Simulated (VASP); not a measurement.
# HfTeSe (P3m1) in VASP: a series of runs

Runs on HfTeSe. Level: PBEsol. Tasks: single point.

Program: VASP 6.6.1. These are calculated values, not measurements. Logs are shortened: lines on timing, memory, paths and dates and some standing lists are left out, and cuts for length are marked.

### 1 The cell of the first run

Symmetry: P3m1, No. 156, trigonal system. Conventional cell: a = 3.884 Å, b = 3.884 Å, c = 6.770 Å, α = 90.00°, β = 90.00°, γ = 120.00°. Hf (site symmetry 3m) has 3 Se at 2.68 Å and 3 Te at 2.88 Å within 3.5 Å. Within 4.2 Å of Te (site symmetry 3m) lie 3 Hf at 2.88 Å and 6 Te at 3.88 Å and 6 Se at 3.97 to 4.16 Å. Within 3.5 Å of Se (site symmetry 3m) lie 3 Hf at 2.68 Å.

### 2 Single point, PBEsol

INCAR

```
SYSTEM = HfTeSe
ALGO = Normal
EDIFF = 1E-6
ENCUT = 500
GGA = PS
GGA_COMPAT = .False.
ISIF = 2
ISMEAR = -1
LASPH = .True.
LCHARG = .True.
LELF = .True.
LREAL = .False.
LVHAR = .True.
LWAVE = .False.
NBANDS = 18
NELM = 120
PREC = Accurate
SIGMA = 0.02
```

KPOINTS

```
k-points
0
Gamma
  10 10 5
  0 0 0
```

POSCAR

```
HfTeSe
1.0
    3.8840129109      0.0000000000      0.0000000000
   -1.9420064555      3.3636538495      0.0000000000
    0.0000000000      0.0000000000      6.7695796500
Hf Te Se
1 1 1
Direct
    0.0000000000      0.0000000000      0.9832428766
    0.6666666667      0.3333333333      0.2507150000
    0.3333333333      0.6666666667      0.7675193100
```

Potentials or basis: VASP PAW PBE potentials, release 64 (Hf_pv, Te, Se).

Run with:

```
cat potpaw_PBE.64/Hf_pv/POTCAR potpaw_PBE.64/Te/POTCAR potpaw_PBE.64/Se/POTCAR > POTCAR
mpirun -np 1 vasp_std > vasp.out
```

OUTCAR:

```text
SYSTEM = HfTeSe
   EDIFF = 1E-6
   ENCUT = 500
   GGA = PS
   ISIF = 2
   ISMEAR = -1
   LASPH = .True.
   LREAL = .False.
   NELM = 120
   PREC = Accurate

 ion  position               nearest neighbor table
   1  0.000  0.000  0.983-   3 2.68   3 2.68   3 2.68   2 2.88   2 2.88   2 2.88
   2  0.667  0.333  0.251-   1 2.88   1 2.88   1 2.88
   3  0.333  0.667  0.768-   1 2.68   1 2.68   1 2.68

  LATTYP: Found a hexagonal cell.
 ALAT       =     3.8840129109
 C/A-ratio  =     1.7429343839

  Lattice vectors:

 A1 = (   3.8840129109,   0.0000000000,   0.0000000000)
 A2 = (  -1.9420064555,   3.3636538495,   0.0000000000)
 A3 = (   0.0000000000,   0.0000000000,   6.7695796500)

Analysis of symmetry for initial positions (statically):
=====================================================================
 Subroutine PRICEL returns:
 Original cell was already a primitive cell.

 Routine SETGRP: Setting up the symmetry group for a
 hexagonal supercell.

 Subroutine GETGRP returns: Found  6 space group operations
 (whereof  6 operations were pure point group operations)
 out of a pool of 24 trial point group operations.

The static configuration has the point symmetry C_3v.

Analysis of symmetry for dynamics (positions and initial velocities):
=====================================================================
 Subroutine PRICEL returns:
 Original cell was already a primitive cell.

 Routine SETGRP: Setting up the symmetry group for a
 hexagonal supercell.

 Subroutine GETGRP returns: Found  6 space group operations
 (whereof  6 operations were pure point group operations)
 out of a pool of 24 trial point group operations.

The dynamic configuration has the point symmetry C_3v.

 Subroutine INISYM returns: Found  6 space group operations
 (whereof  6 operations are pure point group operations),
 and found     1 'primitive' translations

----------------------------------------------------------------------------------------

                                     Primitive cell

  volume of cell :      88.4410

  direct lattice vectors                    reciprocal lattice vectors
     3.884012911  0.000000000  0.000000000     0.257465674  0.148647876  0.000000000
    -1.942006456  3.363653849  0.000000000     0.000000000  0.297295752  0.000000000
     0.000000000  0.000000000  6.769579650     0.000000000  0.000000000  0.147719659

  length of vectors
     3.884012911  3.884012911  6.769579650     0.297295752  0.297295752  0.147719659

  position of ions in fractional coordinates (direct lattice)
     0.000000000  0.000000000  0.983242877
     0.666666667  0.333333333  0.250715000
     0.333333333  0.666666667  0.767519310

  ion indices of the primitive-cell ions
   primitive index   ion index
                 1           1
                 2           2
                 3           3

----------------------------------------------------------------------------------------

 KPOINTS: k-points

Automatic generation of k-mesh.
 Grid dimensions read from file:
 generate k-points for:   10   10    5

 Generating k-lattice:

  Cartesian coordinates                     Fractional coordinates (reciprocal lattice)
     0.025746567  0.014864788  0.000000000     0.100000000 -0.000000000  0.000000000
     0.000000000  0.029729575  0.000000000     0.000000000  0.100000000  0.000000000
     0.000000000  0.000000000  0.029543932     0.000000000  0.000000000  0.200000000

  Length of vectors
     0.029729575  0.029729575  0.029543932

  Shift w.r.t. Gamma in fractional coordinates (k-lattice)
     0.000000000  0.000000000  0.000000000

 Subroutine IBZKPT returns following result:
 ===========================================

 Found     58 irreducible k-points:

 Following reciprocal coordinates:
            Coordinates               Weight
  0.000000  0.000000  0.000000      1.000000
  0.100000  0.000000  0.000000      6.000000
  0.200000  0.000000  0.000000      6.000000
  0.300000  0.000000  0.000000      6.000000
  0.400000  0.000000  0.000000      6.000000
  0.500000  0.000000  0.000000      3.000000
[... 16 lines left out ...]
  0.000000  0.400000  0.200000      6.000000
  0.500000  0.000000  0.200000      6.000000
 [... further k-points ...]
   k-points           NKPTS =     58   k-points in BZ     NKDIM =     58   number of bands    NBANDS=     18
   number of dos      NEDOS =    301   number of ions     NIONS =      3
   total plane-waves  NPLWV =  39200
   dimension x,y,z NGX =    28 NGY =   28 NGZ =   50
   dimension x,y,z NGXF=    56 NGYF=   56 NGZF=  100
   ions per type =               1   1   1
   NGX,Y,Z   is equivalent  to a cutoff of  11.98, 11.98, 12.28 a.u.
   NGXF,Y,Z  is equivalent  to a cutoff of  23.97, 23.97, 24.56 a.u.
 SYSTEM =  HfTeSe
   PREC   = accura    normal or accurate (medium, high low for compatibility)
   ISTART =      0    job   : 0-new  1-cont  2-samecut
   ICHARG =      2    charge: 1-file 2-atom 10-const
   ISPIN  =      1    spin polarized calculation?
   LNONCOLLINEAR =      F non collinear calculations
   LSORBIT =      F    spin-orbit coupling
   LASPH  =      T    aspherical Exc in radial PAW
   ENCUT  =  500.0 eV  36.75 Ry    6.06 a.u.   7.08  7.08 12.34*2*pi/ulx,y,z
   NELM   =    120;   NELMIN=  2; NELMDL= -5     # of ELM steps
   EDIFF  = 0.1E-05   stopping-criterion for ELM
   LREAL  =      F    real-space projection
   EDIFFG = 0.1E-04   stopping-criterion for IOM
   NSW    =      0    number of steps for IOM
   IBRION =     -1    ionic relax: 0-MD 1-quasi-New 2-CG
   NFREE  =      0    steps in history (QN), initial steepest desc. (CG)
   ISIF   =      2    stress and relaxation
   ISYM   =      2    0-nonsym 1-usesym 2-fastsym
   POTIM  = 0.5000    time-step for ionic-motion
   TEBEG  =    0.0;   TEEND  =   0.0 temperature during run
   PSTRESS=    0.0 pullay stress
   NELECT =      22.0000    total number of electrons
   NUPDOWN=      -1.0000    fix difference up-down
   EMIN   =  10.00;   EMAX   =-10.00  energy-range for DOS
   EFERMI =   0.00;   METHOD = LEGACY
   ISMEAR =    -1;   SIGMA  =   0.02  broadening in eV -4-tet -1-fermi 0-gaus
   EFERMI_NEDOS =   21; number of points for ismear=-14 and -15
   IALGO  =     38    algorithm
   IMIX   =      4    mixing-type and parameters
     AMIX     =   0.40;   BMIX     =  1.00
     AMIX_MAG =   1.60;   BMIX_MAG =  1.00
  volume/ion in A,a.u.               =      29.48       198.94
  Fermi-wavevector in a.u.,A,eV,Ry     =   1.029590  1.945644 14.422944  1.060056
  Thomas-Fermi vector in A             =   2.163646
   LORBIT       =      0    0 simple, 1 ext, 2 COOP (PROOUT), +10 PAW based schemes
   GGA     = PS    functional components
   LHFCALC =     F    Hartree Fock is set to
   AEXX    =    0.0000 exact exchange contribution
   IVDW    =     0    specifies the selected vdW correction
   LEPSILON=     F    determine dielectric tensor
   LRPA    =     F    only Hartree local field effects (RPA)
 non-spin polarized calculation
  energy-cutoff  :      500.00
  volume of cell :       88.44
 maximum number of plane-waves:      2263
   NGX = 15   NGY = 15   NGZ = 25

 number of electron      21.9999999 magnetization

 Free energy of the ion-electron system (eV)
  ---------------------------------------------------
  ext. energy  EPLUGINS =         0.00000000
  ---------------------------------------------------
  free energy    TOTEN  =       -21.03154288 eV

  energy without entropy =      -21.03043836  energy(sigma->0) =      -21.03099062

 E-fermi :   3.9850     XC(G=0):  -9.3379

 val. band max:        3.9790863110   @ k =   0.0000   0.0000   0.4000
 cond. band min:       3.9868356611   @ k =   0.4000   0.0000   0.4000
 fundamental gap:      0.0077493501
 Fermi energy:         3.9850116151

 k-point     1 :       0.0000    0.0000    0.0000
  band No.  band energies     occupation
      1     -27.7067      2.00000
      2     -27.6825      2.00000
      3     -27.6825      2.00000
      4      -9.5852      2.00000
      5      -7.3815      2.00000
      6      -1.2407      2.00000
[... 10 lines left out ...]
     17       8.1650      0.00000
     18       8.8529      0.00000

 k-point     2 :       0.1000    0.0000    0.0000
  band No.  band energies     occupation
      1     -27.7050      2.00000
      2     -27.6911      2.00000
      3     -27.6844      2.00000
      4      -9.5149      2.00000
      5      -7.3364      2.00000
      6      -1.1131      2.00000
[... 10 lines left out ...]
     17       8.2030      0.00000
     18       9.6188      0.00000

 k-point     3 :       0.2000    0.0000    0.0000
  band No.  band energies     occupation
      1     -27.7144      2.00000
      2     -27.6998      2.00000
      3     -27.6896      2.00000
      4      -9.3309      2.00000
      5      -7.1993      2.00000
      6      -0.7632      2.00000
[... 10 lines left out ...]
     17       9.1608      0.00000
     18      10.1531      0.00000

 k-point     4 :       0.3000    0.0000    0.0000
  band No.  band energies     occupation
      1     -27.7423      2.00000
      2     -27.6960      2.00000
      3     -27.6939      2.00000
      4      -9.1068      2.00000
      5      -6.9762      2.00000
      6      -0.5240      2.00000
[... 10 lines left out ...]
     17       9.1082      0.00000
     18      10.0412      0.00000

 k-point     5 :       0.4000    0.0000    0.0000
  band No.  band energies     occupation
      1     -27.7648      2.00000
      2     -27.7012      2.00000
      3     -27.6892      2.00000
      4      -8.9327      2.00000
      5      -6.7270      2.00000
      6      -1.0799      2.00000
[... 10 lines left out ...]
     17       9.1233      0.00000
     18       9.6061      0.00000

 k-point     6 :       0.5000    0.0000    0.0000
  band No.  band energies     occupation
      1     -27.7734      2.00000
      2     -27.7032      2.00000
      3     -27.6873      2.00000
      4      -8.8689      2.00000
      5      -6.6074      2.00000
      6      -1.3878      2.00000
[... 10 lines left out ...]
     17       8.7950      0.00000
     18       9.9142      0.00000

 k-point     7 :       0.1000    0.1000    0.0000
  band No.  band energies     occupation
      1     -27.7069      2.00000
      2     -27.7011      2.00000
      3     -27.6886      2.00000
      4      -9.3877      2.00000
      5      -7.2451      2.00000
      6      -0.8704      2.00000
[... 10 lines left out ...]
     17       9.0210      0.00000
     18      10.4916      0.00000

 k-point     8 :       0.2000    0.1000    0.0000
  band No.  band energies     occupation
      1     -27.7304      2.00000
      2     -27.6974      2.00000
      3     -27.6947      2.00000
      4      -9.1836      2.00000
      5      -7.0623      2.00000
      6      -0.4793      2.00000
[... 10 lines left out ...]
     17       9.7331      0.00000
     18      10.3549      0.00000
[... 229 lines left out ...]
     17       9.3951      0.00000
     18      10.2711      0.00000

 k-point    20 :       0.3000    0.0000    0.2000
  band No.  band energies     occupation
      1     -27.7423      2.00000
      2     -27.6960      2.00000
      3     -27.6940      2.00000
      4      -9.1030      2.00000
      5      -6.9808      2.00000
      6      -0.6742      2.00000
[... 10 lines left out ...]
     17       8.6733      0.00000
     18       9.5487      0.00000

 k-point    21 :       0.0000    0.3000    0.2000
  band No.  band energies     occupation
      1     -27.7423      2.00000
      2     -27.6960      2.00000
      3     -27.6940      2.00000
      4      -9.0969      2.00000
      5      -7.0016      2.00000
      6      -0.3906      2.00000
[... 10 lines left out ...]
     17       9.0482      0.00000
     18      10.3166      0.00000

 k-point    22 :       0.4000    0.0000    0.2000
  band No.  band energies     occupation
      1     -27.7648      2.00000
      2     -27.7012      2.00000
      3     -27.6892      2.00000
      4      -8.9345      2.00000
      5      -6.7154      2.00000
      6      -1.1706      2.00000
[... 10 lines left out ...]
     17       8.5385      0.00000
     18       9.0004      0.00000

 k-point    23 :       0.0000    0.4000    0.2000
  band No.  band energies     occupation
      1     -27.7648      2.00000
      2     -27.7012      2.00000
      3     -27.6892      2.00000
      4      -8.9287      2.00000
      5      -6.7373      2.00000
      6      -1.0545      2.00000
[... 10 lines left out ...]
     17       9.2400      0.00000
     18       9.7439      0.00000

 k-point    24 :       0.5000    0.0000    0.2000
  band No.  band energies     occupation
      1     -27.7734      2.00000
      2     -27.7032      2.00000
      3     -27.6873      2.00000
      4      -8.8698      2.00000
      5      -6.6010      2.00000
      6      -1.4123      2.00000
[... 10 lines left out ...]
     17       8.8613      0.00000
     18       9.3503      0.00000

 [... further k-points ...]

------------------------ aborting loop because EDIFF is reached ----------------------------------------

  FORCE on cell =-STRESS in cart. coord.  units (eV):
  Direction    XX          YY          ZZ          XY          YZ          ZX
  --------------------------------------------------------------------------------------
  -------------------------------------------------------------------------------------
  Total       -1.4469523     -1.4469523     -0.3863180      0.0000000      0.0000000      0.0000000
  in kB      -26.2126622    -26.2126622     -6.9984508      0.0000000      0.0000000      0.0000000
  external PRESSURE =     -19.8079250 kB  Pullay stress =       0.0000000 kB

 VOLUME and BASIS-vectors are now :
 -----------------------------------------------------------------------------
  energy-cutoff  :      500.00
  volume of cell :       88.44
      direct lattice vectors                 reciprocal lattice vectors
     3.884012911  0.000000000  0.000000000     0.257465674  0.148647876  0.000000000
    -1.942006456  3.363653849  0.000000000     0.000000000  0.297295752  0.000000000
     0.000000000  0.000000000  6.769579650     0.000000000  0.000000000  0.147719659

 POSITION                                       TOTAL-FORCE (eV/Angst)
 -----------------------------------------------------------------------------------
      0.00000      0.00000      6.65614         0.000000     -0.000000     -0.227989
      1.94201      1.12122      1.69724         0.000000     -0.000000      0.110473
     -0.00000      2.24244      5.19578        -0.000000      0.000000      0.117516
 -----------------------------------------------------------------------------------
    total drift:                               -0.000000     -0.000000      0.000270

  FREE ENERGIE OF THE ION-ELECTRON SYSTEM (eV)
  ---------------------------------------------------
  free  energy   TOTEN  =       -21.0315428796 eV

  energy  without entropy=      -21.0304383550  energy(sigma->0) =      -21.03099062
```

Run time: 72 s. Hardware: 1 thread of Intel Xeon (Emerald Rapids), shared host; peak memory 0.26 GiB.

What came out:

```yaml
Free_energy: -21.0315 eV
Pressure: -2.0 GPa
Largest_force: 0.228 eV/Å
Band_gap_on_the_k_mesh: zero (bands 11 and 12 overlap by 0.10 eV)
```

Forces on the atoms (eV/Å):
```
Hf   0.000  0.000 -0.228
Te   0.000  0.000  0.110
Se   0.000  0.000  0.118
```

Caveat: the PAW data sets were made with another functional, which shifts forces and pressure a little; spin-orbit coupling is left out, which moves the levels of the heavy elements; this functional lacks dispersion, which binds layers or chains, so the pressure and a relaxed spacing across them are unreliable.

### 3 Single point, PBEsol

INCAR

```
  PREC = Accurate
  ENCUT = 500
  EDIFF = 1E-6
  ISMEAR = -1
  SIGMA = 0.02
  LREAL = False
  LASPH = True
  NELM = 120
  ALGO = Normal
  ISIF = 2
  LWAVE = False
  LCHARG = False
  GGA = PS
  NBANDS = 18
  GGA_COMPAT = False
```

KPOINTS

```
Automatic mesh
0
Gamma
  10 10 5
```

POSCAR: that of step 2 with these lines changed.

```diff
@@ -8,3 +8,3 @@
 Direct
-    0.0000000000      0.0000000000      0.9832428766
+    0.0000000000      0.0000000000      0.9802884834
     0.6666666667      0.3333333333      0.2507150000
```

Potentials or basis: VASP PAW PBE potentials, release 64 (Hf_pv, Te, Se).

Run with:

```
cat potpaw_PBE.64/Hf_pv/POTCAR potpaw_PBE.64/Te/POTCAR potpaw_PBE.64/Se/POTCAR > POTCAR
mpirun -np 1 vasp_std > vasp.out
```

It took 68 s on 1 thread of Intel Xeon (Emerald Rapids), shared host; peak memory 0.26 GiB.

Results (log left out):

```yaml
Free_energy: -21.0335 eV
Pressure: -2.0 GPa
Largest_force: 0.027 eV/Å
Band_gap_on_the_k_mesh: zero (bands 11 and 12 overlap by 0.12 eV)
```

Forces on the atoms (eV/Å):
```
Hf   0.000  0.000  0.027
Te   0.000  0.000 -0.027
Se   0.000  0.000  0.000
```

Stress tensor (GPa, compression positive):
```
-2.64  0.00  0.00
 0.00 -2.64  0.00
 0.00  0.00 -0.82
```

Levels at points of the mesh, in eV from the Fermi level:
```csv
k point,band 8,band 9,band 10,band 11,band 12,band 13,band 14,band 15
"(0.00, 0.00, 0.00)",-3.06,-0.76,0.10,0.10,0.79,0.79,1.14,3.17
"(0.50, 0.00, 0.00)",-3.11,-2.98,-2.41,-1.38,0.10,2.36,2.37,3.68
```

Caveat: the PAW data sets were made with another functional, which shifts forces and pressure a little; spin-orbit coupling is left out, which moves the levels of the heavy elements; this functional lacks dispersion, which binds layers or chains, so the pressure and a relaxed spacing across them are unreliable.

### 4 Single point, PBEsol

INCAR

```
PREC     = Accurate       # precision mode
ENCUT    = 500            # plane-wave cutoff, eV
EDIFF    = 1E-6           # SCF threshold, eV
ISMEAR   = -1             # smearing method
SIGMA    = 0.02           # smearing width, eV
LREAL    = False          # projectors in reciprocal space
LASPH    = True           # aspherical terms in the spheres
NELM     = 120            # most SCF steps
ALGO     = Normal         # electronic algorithm
ISIF     = 2              # what is computed and relaxed
LWAVE    = False          # write WAVECAR
LCHARG   = False          # write CHGCAR
GGA      = PS             # functional
NBANDS   = 18             # bands
GGA_COMPAT= False
```

KPOINTS is that of step 3.

POSCAR: that of step 3 with these lines changed.

```diff
@@ -8,3 +8,3 @@
 Direct
-    0.0000000000      0.0000000000      0.9802884834
+    0.0000000000      0.0000000000      0.9817656800
     0.6666666667      0.3333333333      0.2507150000
```

Run with:

```
cat potpaw_PBE.64/Hf_pv/POTCAR potpaw_PBE.64/Te/POTCAR potpaw_PBE.64/Se/POTCAR > POTCAR
mpirun -np 1 vasp_std > vasp.out
```

It took 63 s on 1 thread of Intel Xeon (Emerald Rapids), shared host; peak memory 0.26 GiB.

Results (log left out):

| Quantity | Value |
| --- | --- |
| Free energy | -21.0332 eV |
| Pressure | -2.0 GPa |
| Largest force | 0.101 eV/Å |
| Band gap on the k mesh | zero (bands 11 and 12 overlap by 0.11 eV) |

Forces in eV/Å, atoms in the order of the input:
```
Hf   0.000  0.000 -0.101
Te   0.000  0.000  0.041
Se   0.000  0.000  0.059
```

Stress tensor (GPa, compression positive):
```
-2.64  0.00  0.00
 0.00 -2.64  0.00
 0.00  0.00 -0.76
```

Levels at points of the mesh, in eV from the Fermi level:
```tsv
k point	band 7	band 8	band 9	band 10	band 11	band 12	band 13	band 14	band 15	band 16
(0.00, 0.00, 0.00)	-3.02	-3.02	-0.73	0.09	0.09	0.80	0.80	1.13	3.20	4.17
(0.50, 0.00, 0.00)	-3.73	-3.09	-2.94	-2.40	-1.38	0.11	2.38	2.39	3.70	4.70
```

Caveat: the PAW data sets were made with another functional, which shifts forces and pressure a little; spin-orbit coupling is left out, which moves the levels of the heavy elements; this functional lacks dispersion, which binds layers or chains, so the pressure and a relaxed spacing across them are unreliable.

### 5 Summary

| cell | gap on the mesh (eV) | pressure (GPa) | largest force (eV/Å) |
| --- | --- | --- | --- |
| as given, atomic positions A | none | -2.0 | 0.23 |
| as given, atomic positions B | none | -2.0 | 0.03 |
| as given, atomic positions C | none | -2.0 | 0.10 |

Alike in all rows: task single point; level PBEsol; potentials or basis VASP PAW PBE potentials, release 64 (Hf_pv, Te, Se); no spin polarisation; k mesh 10 × 10 × 5; cutoff (eV) 500; smearing fermi-dirac 0.02 eV.

Caveats: the PAW data sets were made with another functional, which shifts forces and pressure a little; spin-orbit coupling is left out, which moves the levels of the heavy elements; this functional lacks dispersion, which binds layers or chains, so the pressure and a relaxed spacing across them are unreliable.

Total energies depend on the potentials used, so only differences within one code and one set of settings carry meaning.
